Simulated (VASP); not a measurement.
# HfIr3 (Pm-3m) in VASP: notebook

HfIr3 is run at these levels: r2SCAN; tasks: single point.

Program: VASP 6.6.1. These are calculated values, not measurements. Logs are shortened: lines on timing, memory, paths and dates and some standing lists are left out, and cuts for length are marked.

## (1) The cell of the first run

It takes space group Pm-3m (No. 221, cubic). Conventional cell: a = 3.762 Å, b = 3.762 Å, c = 3.762 Å, α = 90.00°, β = 90.00°, γ = 90.00°. Within 3.5 Å of Hf (site symmetry m-3m) lie 12 Ir at 2.66 Å. Ir (site symmetry 4/mmm) has 4 Hf at 2.66 Å and 8 Ir at 2.66 Å within 3.5 Å.

## (2) Single point, r2SCAN

Contents of POSCAR:

```
HfIr3
1.0
    3.7622228718      0.0000000000      0.0000000000
    0.0000000000      3.7622228718      0.0000000000
    0.0000000000      0.0000000000      3.7622228718
Hf Ir
1 3
Direct
    0.0000000000      0.0000000000      0.0000000000
    0.0000000000      0.5000000000      0.5000000000
    0.5000000000      0.0000000000      0.5000000000
    0.5000000000      0.5000000000      0.0000000000
```

Contents of INCAR.step1:

```
SYSTEM = HfIr3
  PREC = Accurate
  ENCUT = 520
  ISMEAR = 1
  SIGMA = 0.15
  LREAL = .FALSE.
  LASPH = .TRUE.
  NELM = 80
  NBANDS = 26
  GGA = PE
  ALGO = Normal
  EDIFF = 1E-4
  LWAVE = .TRUE.
  LCHARG = .FALSE.
```

Contents of INCAR.step2:

```
SYSTEM = HfIr3
  PREC = Accurate
  ENCUT = 520
  EDIFF = 1E-7
  ISMEAR = 1
  SIGMA = 0.15
  LREAL = .FALSE.
  LASPH = .TRUE.
  NELM = 80
  ALGO = Normal
  ISIF = 2
  LWAVE = .FALSE.
  LCHARG = .FALSE.
  METAGGA = R2SCAN
  LMIXTAU = .TRUE.
  NBANDS = 26
  ISTART = 1
```

Contents of KPOINTS:

```
regular mesh
0
G
  6 6 6
  0 0 0
```

Potentials or basis: VASP PAW PBE potentials, release 64 (Hf_pv, Ir).

Started as:

```sh
> cat potpaw_PBE.64/Hf_pv/POTCAR potpaw_PBE.64/Ir/POTCAR > POTCAR
> cp INCAR.step1 INCAR
> mpirun -np 1 vasp_std > vasp.out
> cp INCAR.step2 INCAR
> mpirun -np 1 vasp_std > vasp.out
```

OUTCAR:

```text
SYSTEM = HfIr3
   PREC = Accurate
   ENCUT = 520
   EDIFF = 1E-7
   ISMEAR = 1
   LREAL = .FALSE.
   LASPH = .TRUE.
   NELM = 80
   ISIF = 2
   METAGGA = R2SCAN
   ISTART = 1

 ion  position               nearest neighbor table
   1  0.000  0.000  0.000-   2 2.66   3 2.66   4 2.66   2 2.66   3 2.66   2 2.66   4 2.66   2 2.66
                             3 2.66   4 2.66   3 2.66   4 2.66
   2  0.000  0.500  0.500-   1 2.66   3 2.66   4 2.66   1 2.66   4 2.66   1 2.66   3 2.66   1 2.66
                             3 2.66   4 2.66   4 2.66   3 2.66
   3  0.500  0.000  0.500-   1 2.66   2 2.66   4 2.66   1 2.66   4 2.66   2 2.66   4 2.66   4 2.66
                             1 2.66   2 2.66   1 2.66   2 2.66
   4  0.500  0.500  0.000-   1 2.66   2 2.66   3 2.66   2 2.66   3 2.66   1 2.66   3 2.66   3 2.66
                             1 2.66   2 2.66   2 2.66   1 2.66

  LATTYP: Found a simple cubic cell.
 ALAT       =     3.7622228718

  Lattice vectors:

 A1 = (   3.7622228718,   0.0000000000,   0.0000000000)
 A2 = (   0.0000000000,   3.7622228718,   0.0000000000)
 A3 = (   0.0000000000,   0.0000000000,   3.7622228718)

Analysis of symmetry for initial positions (statically):
=====================================================================
 Subroutine PRICEL returns:
 Original cell was already a primitive cell.

 Routine SETGRP: Setting up the symmetry group for a
 simple cubic supercell.

 Subroutine GETGRP returns: Found 48 space group operations
 (whereof 48 operations were pure point group operations)
 out of a pool of 48 trial point group operations.

The static configuration has the point symmetry O_h .

Analysis of symmetry for dynamics (positions and initial velocities):
=====================================================================
 Subroutine PRICEL returns:
 Original cell was already a primitive cell.

 Routine SETGRP: Setting up the symmetry group for a
 simple cubic supercell.

 Subroutine GETGRP returns: Found 48 space group operations
 (whereof 48 operations were pure point group operations)
 out of a pool of 48 trial point group operations.

The dynamic configuration has the point symmetry O_h .

 Subroutine INISYM returns: Found 48 space group operations
 (whereof 48 operations are pure point group operations),
 and found     1 'primitive' translations

----------------------------------------------------------------------------------------

                                     Primitive cell

  volume of cell :      53.2517

  direct lattice vectors                    reciprocal lattice vectors
     3.762222872  0.000000000  0.000000000     0.265800309  0.000000000  0.000000000
     0.000000000  3.762222872  0.000000000     0.000000000  0.265800309  0.000000000
     0.000000000  0.000000000  3.762222872     0.000000000  0.000000000  0.265800309

  length of vectors
     3.762222872  3.762222872  3.762222872     0.265800309  0.265800309  0.265800309

  position of ions in fractional coordinates (direct lattice)
     0.000000000  0.000000000  0.000000000
     0.000000000  0.500000000  0.500000000
     0.500000000  0.000000000  0.500000000
     0.500000000  0.500000000  0.000000000

  ion indices of the primitive-cell ions
   primitive index   ion index
                 1           1
                 2           2
                 3           3
                 4           4

----------------------------------------------------------------------------------------

 KPOINTS: regular mesh

Automatic generation of k-mesh.
 Grid dimensions read from file:
 generate k-points for:    6    6    6

 Generating k-lattice:

  Cartesian coordinates                     Fractional coordinates (reciprocal lattice)
     0.044300051  0.000000000  0.000000000     0.166666667  0.000000000  0.000000000
     0.000000000  0.044300051  0.000000000     0.000000000  0.166666667  0.000000000
     0.000000000  0.000000000  0.044300051     0.000000000  0.000000000  0.166666667

  Length of vectors
     0.044300051  0.044300051  0.044300051

  Shift w.r.t. Gamma in fractional coordinates (k-lattice)
     0.000000000  0.000000000  0.000000000

 Subroutine IBZKPT returns following result:
 ===========================================

 Found     20 irreducible k-points:

 Following reciprocal coordinates:
            Coordinates               Weight
  0.000000  0.000000  0.000000      1.000000
  0.166667  0.000000  0.000000      6.000000
  0.333333  0.000000  0.000000      6.000000
  0.500000  0.000000  0.000000      3.000000
  0.166667  0.166667  0.000000     12.000000
  0.333333  0.166667  0.000000     24.000000
[... 12 lines left out ...]
  0.500000  0.500000  0.333333      6.000000
  0.500000  0.500000  0.500000      1.000000
   k-points           NKPTS =     20   k-points in BZ     NKDIM =     20   number of bands    NBANDS=     26
   number of dos      NEDOS =    301   number of ions     NIONS =      4
   total plane-waves  NPLWV =  21952
   dimension x,y,z NGX =    28 NGY =   28 NGZ =   28
   dimension x,y,z NGXF=    56 NGYF=   56 NGZF=   56
   ions per type =               1   3
   NGX,Y,Z   is equivalent  to a cutoff of  12.37, 12.37, 12.37 a.u.
   NGXF,Y,Z  is equivalent  to a cutoff of  24.75, 24.75, 24.75 a.u.
 SYSTEM =  HfIr3
   PREC   = accura    normal or accurate (medium, high low for compatibility)
   ISTART =      1    job   : 0-new  1-cont  2-samecut
   ICHARG =      0    charge: 1-file 2-atom 10-const
   ISPIN  =      1    spin polarized calculation?
   LNONCOLLINEAR =      F non collinear calculations
   LSORBIT =      F    spin-orbit coupling
   LASPH  =      T    aspherical Exc in radial PAW
   ENCUT  =  520.0 eV  38.22 Ry    6.18 a.u.   7.00  7.00  7.00*2*pi/ulx,y,z
   NELM   =     80;   NELMIN=  2; NELMDL=  0     # of ELM steps
   EDIFF  = 0.1E-06   stopping-criterion for ELM
   LREAL  =      F    real-space projection
   EDIFFG = 0.1E-05   stopping-criterion for IOM
   NSW    =      0    number of steps for IOM
   IBRION =     -1    ionic relax: 0-MD 1-quasi-New 2-CG
   NFREE  =      0    steps in history (QN), initial steepest desc. (CG)
   ISIF   =      2    stress and relaxation
   ISYM   =      2    0-nonsym 1-usesym 2-fastsym
   POTIM  = 0.5000    time-step for ionic-motion
   TEBEG  =    0.0;   TEEND  =   0.0 temperature during run
   PSTRESS=    0.0 pullay stress
   NELECT =      37.0000    total number of electrons
   NUPDOWN=      -1.0000    fix difference up-down
   EMIN   =  10.00;   EMAX   =-10.00  energy-range for DOS
   EFERMI =   0.00;   METHOD = LEGACY
   ISMEAR =     1;   SIGMA  =   0.15  broadening in eV -4-tet -1-fermi 0-gaus
   EFERMI_NEDOS =   21; number of points for ismear=-14 and -15
   IALGO  =     38    algorithm
   IMIX   =      4    mixing-type and parameters
     AMIX     =   0.40;   BMIX     =  1.00
     AMIX_MAG =   1.60;   BMIX_MAG =  1.00
  volume/ion in A,a.u.               =      13.31        89.84
  Fermi-wavevector in a.u.,A,eV,Ry     =   1.449987  2.740079 28.605751  2.102463
  Thomas-Fermi vector in A             =   2.567651
   LORBIT       =      0    0 simple, 1 ext, 2 COOP (PROOUT), +10 PAW based schemes
   METAGGA = R2SCAN    functional components
   LHFCALC =     F    Hartree Fock is set to
   AEXX    =    0.0000 exact exchange contribution
   IVDW    =     0    specifies the selected vdW correction
   LEPSILON=     F    determine dielectric tensor
   LRPA    =     F    only Hartree local field effects (RPA)
 non-spin polarized calculation
 Methfessel and Paxton  Order N= 1 SIGMA  =   0.15
  energy-cutoff  :      520.00
  volume of cell :       53.25
 maximum number of plane-waves:      1472
 NGX is ok and might be reduce to    28
   NGX = 13   NGY = 13   NGZ = 13

 number of electron      37.0000002 magnetization

 Free energy of the ion-electron system (eV)
  ---------------------------------------------------
  ext. energy  EPLUGINS =         0.00000000
  ---------------------------------------------------
  free energy    TOTEN  =      -204.51375126 eV

  energy without entropy =     -204.51351575  energy(sigma->0) =     -204.51367276

 E-fermi :  10.0563     XC(G=0): -15.5604

 val. band max:       10.0496066280   @ k =   0.1667   0.1667   0.1667
 cond. band min:      10.0835916011   @ k =   0.3333   0.3333   0.0000
 fundamental gap:      0.0339849731
 Fermi energy:        10.0563165440

 k-point     1 :       0.0000    0.0000    0.0000
  band No.  band energies     occupation
      1     -20.6824      2.00000
      2     -20.6824      2.00000
      3     -20.6824      2.00000
      4      -0.8570      2.00000
      5       2.1479      2.00000
      6       2.2132      2.00000
[... 18 lines left out ...]
     25      18.2018      0.00000
     26      18.2018      0.00000

 k-point     2 :       0.1667    0.0000    0.0000
  band No.  band energies     occupation
      1     -20.7280      2.00000
      2     -20.6919      2.00000
      3     -20.6919      2.00000
      4      -0.3618      2.00000
      5       2.4260      2.00000
      6       2.5465      2.00000
[... 18 lines left out ...]
     25      18.1067      0.00000
     26      18.4394      0.00000

 k-point     3 :       0.3333    0.0000    0.0000
  band No.  band energies     occupation
      1     -20.8178      2.00000
      2     -20.7108      2.00000
      3     -20.7108      2.00000
      4       0.9624      2.00000
      5       2.9392      2.00000
      6       3.3918      2.00000
[... 18 lines left out ...]
     25      17.9634      0.00000
     26      20.2296      0.00000

 k-point     4 :       0.5000    0.0000    0.0000
  band No.  band energies     occupation
      1     -20.8619      2.00000
      2     -20.7203      2.00000
      3     -20.7203      2.00000
      4       2.1949      2.00000
      5       2.9132      2.00000
      6       3.9172      2.00000
[... 18 lines left out ...]
     25      17.9078      0.00000
     26      19.9655      0.00000
[... 380 lines left out ...]
      1     -20.7759      2.00000
      2     -20.7741      2.00000
      3     -20.7407      2.00000
      4       2.3548      2.00000
      5       2.6071      2.00000
      6       2.9498      2.00000
[... 18 lines left out ...]
     25      16.4010      0.00000
     26      16.9043      0.00000

 k-point    19 :       0.5000    0.5000    0.3333
  band No.  band energies     occupation
      1     -20.7613      2.00000
      2     -20.7613      2.00000
      3     -20.7485      2.00000
      4       2.3663      2.00000
      5       2.3761      2.00000
      6       2.3761      2.00000
[... 18 lines left out ...]
     25      16.2369      0.00000
     26      16.3033      0.00000

 k-point    20 :       0.5000    0.5000    0.5000
  band No.  band energies     occupation
      1     -20.7466      2.00000
      2     -20.7466      2.00000
      3     -20.7466      2.00000
      4       2.0340      2.00000
      5       2.0340      2.00000
      6       2.0340      2.00000
[... 18 lines left out ...]
     25      15.0788      0.00000
     26      16.9403      0.00000

------------------------ aborting loop because EDIFF is reached ----------------------------------------

  FORCE on cell =-STRESS in cart. coord.  units (eV):
  Direction    XX          YY          ZZ          XY          YZ          ZX
  --------------------------------------------------------------------------------------
  -------------------------------------------------------------------------------------
  Total       19.7111042     19.7111042     19.7111042     -0.0000000     -0.0000000     -0.0000000
  in kB      593.0454496    593.0454496    593.0454496     -0.0000000     -0.0000000     -0.0000000
  external PRESSURE =     593.0454496 kB  Pullay stress =       0.0000000 kB

 VOLUME and BASIS-vectors are now :
 -----------------------------------------------------------------------------
  energy-cutoff  :      520.00
  volume of cell :       53.25
      direct lattice vectors                 reciprocal lattice vectors
     3.762222872  0.000000000  0.000000000     0.265800309  0.000000000  0.000000000
     0.000000000  3.762222872  0.000000000     0.000000000  0.265800309  0.000000000
     0.000000000  0.000000000  3.762222872     0.000000000  0.000000000  0.265800309

 POSITION                                       TOTAL-FORCE (eV/Angst)
 -----------------------------------------------------------------------------------
      0.00000      0.00000      0.00000         0.000000      0.000000      0.000000
      0.00000      1.88111      1.88111         0.000000      0.000000      0.000000
      1.88111      0.00000      1.88111         0.000000      0.000000      0.000000
      1.88111      1.88111      0.00000         0.000000      0.000000      0.000000
 -----------------------------------------------------------------------------------
    total drift:                                0.000000      0.000000      0.000000

  FREE ENERGIE OF THE ION-ELECTRON SYSTEM (eV)
  ---------------------------------------------------
  free  energy   TOTEN  =      -204.5137512616 eV

  energy  without entropy=     -204.5135157463  energy(sigma->0) =     -204.51367276
```

It took 93 s on 1 thread of AMD EPYC 7R13 (Zen 3), shared host; peak memory 0.15 GiB.

Results:

```yaml
Free_energy: -204.5138 eV
Pressure: 59.3 GPa
Band_gap_on_the_k_mesh: zero (an odd number of electrons rules out a gap without spin polarisation)
```

Caveat: the cell stands under pressure; the PAW data sets were made with another functional, which shifts forces and pressure a little; spin-orbit coupling is left out, which moves the levels of the heavy elements.

## (3) Single point, r2SCAN

This run uses another cell than the first one, of 13.92 Å³/atom.

Contents of POSCAR:

```
HfIr3
1.0
    3.8183837317      0.0000000000      0.0000000000
    0.0000000000      3.8183837317      0.0000000000
    0.0000000000      0.0000000000      3.8183837317
Hf Ir
1 3
Direct
    0.0000000000      0.0000000000      0.0000000000
    0.0000000000      0.5000000000      0.5000000000
    0.5000000000      0.0000000000      0.5000000000
    0.5000000000      0.5000000000      0.0000000000
```

Contents of INCAR.step1:

```
SYSTEM = HfIr3
PREC = Accurate
ENCUT = 520
ISMEAR = 1
SIGMA = 0.15
LREAL = .FALSE.
LASPH = .TRUE.
NELM = 80
NBANDS = 26
GGA = PE
ALGO = Normal
EDIFF = 1E-4
LWAVE = .TRUE.
LCHARG = .FALSE.
```

Contents of INCAR.step2:

```
SYSTEM = HfIr3
PREC = Accurate
ENCUT = 520
EDIFF = 1E-7
ISMEAR = 1
SIGMA = 0.15
LREAL = .FALSE.
LASPH = .TRUE.
NELM = 80
ALGO = Normal
ISIF = 2
LWAVE = .FALSE.
LCHARG = .TRUE.
METAGGA = R2SCAN
LMIXTAU = .TRUE.
LELF = .TRUE.
LVHAR = .TRUE.
NBANDS = 26
ISTART = 1
```

Contents of KPOINTS:

```
Automatic mesh
0
G
  6 6 6
  0 0 0
```

Potentials or basis: VASP PAW PBE potentials, release 64 (Hf_pv, Ir).

Started as:

```sh
> cat potpaw_PBE.64/Hf_pv/POTCAR potpaw_PBE.64/Ir/POTCAR > POTCAR
> cp INCAR.step1 INCAR
> mpirun -np 1 vasp_std > vasp.out
> cp INCAR.step2 INCAR
> mpirun -np 1 vasp_std > vasp.out
```

Wall time 93 s (1 thread of AMD EPYC 7R13 (Zen 3), shared host); peak memory 0.15 GiB.

The run converged. Its results:

- Free energy: -205.2307 eV
- Pressure: 36.5 GPa
- Band gap on the k mesh: zero (an odd number of electrons rules out a gap without spin polarisation)

Levels at points of the mesh, in eV from the Fermi level:
```
           k point  band 14  band 15  band 16  band 17  band 18  band 19  band 20  band 21  band 22  band 23
(0.00, 0.00, 0.00)     0.03     0.03     1.70     2.43     2.43     2.43     3.36     3.36     3.36     5.66
(0.50, 0.00, 0.00)    -2.44    -1.99    -1.36    -1.21    -1.21     0.45     2.33     2.33     2.44     3.72
(0.50, 0.50, 0.00)    -3.58    -1.97    -1.90    -1.90    -1.86    -0.88    -0.66     3.37     3.37     4.04
(0.50, 0.50, 0.50)    -1.96    -1.96    -0.15     1.04     1.04     1.04     1.77     1.77     1.77     4.74
```

Caveat: the cell stands under pressure; the PAW data sets were made with another functional, which shifts forces and pressure a little; spin-orbit coupling is left out, which moves the levels of the heavy elements.

The gap in the log of VASP goes by the Fermi energy; the results here count the filled bands.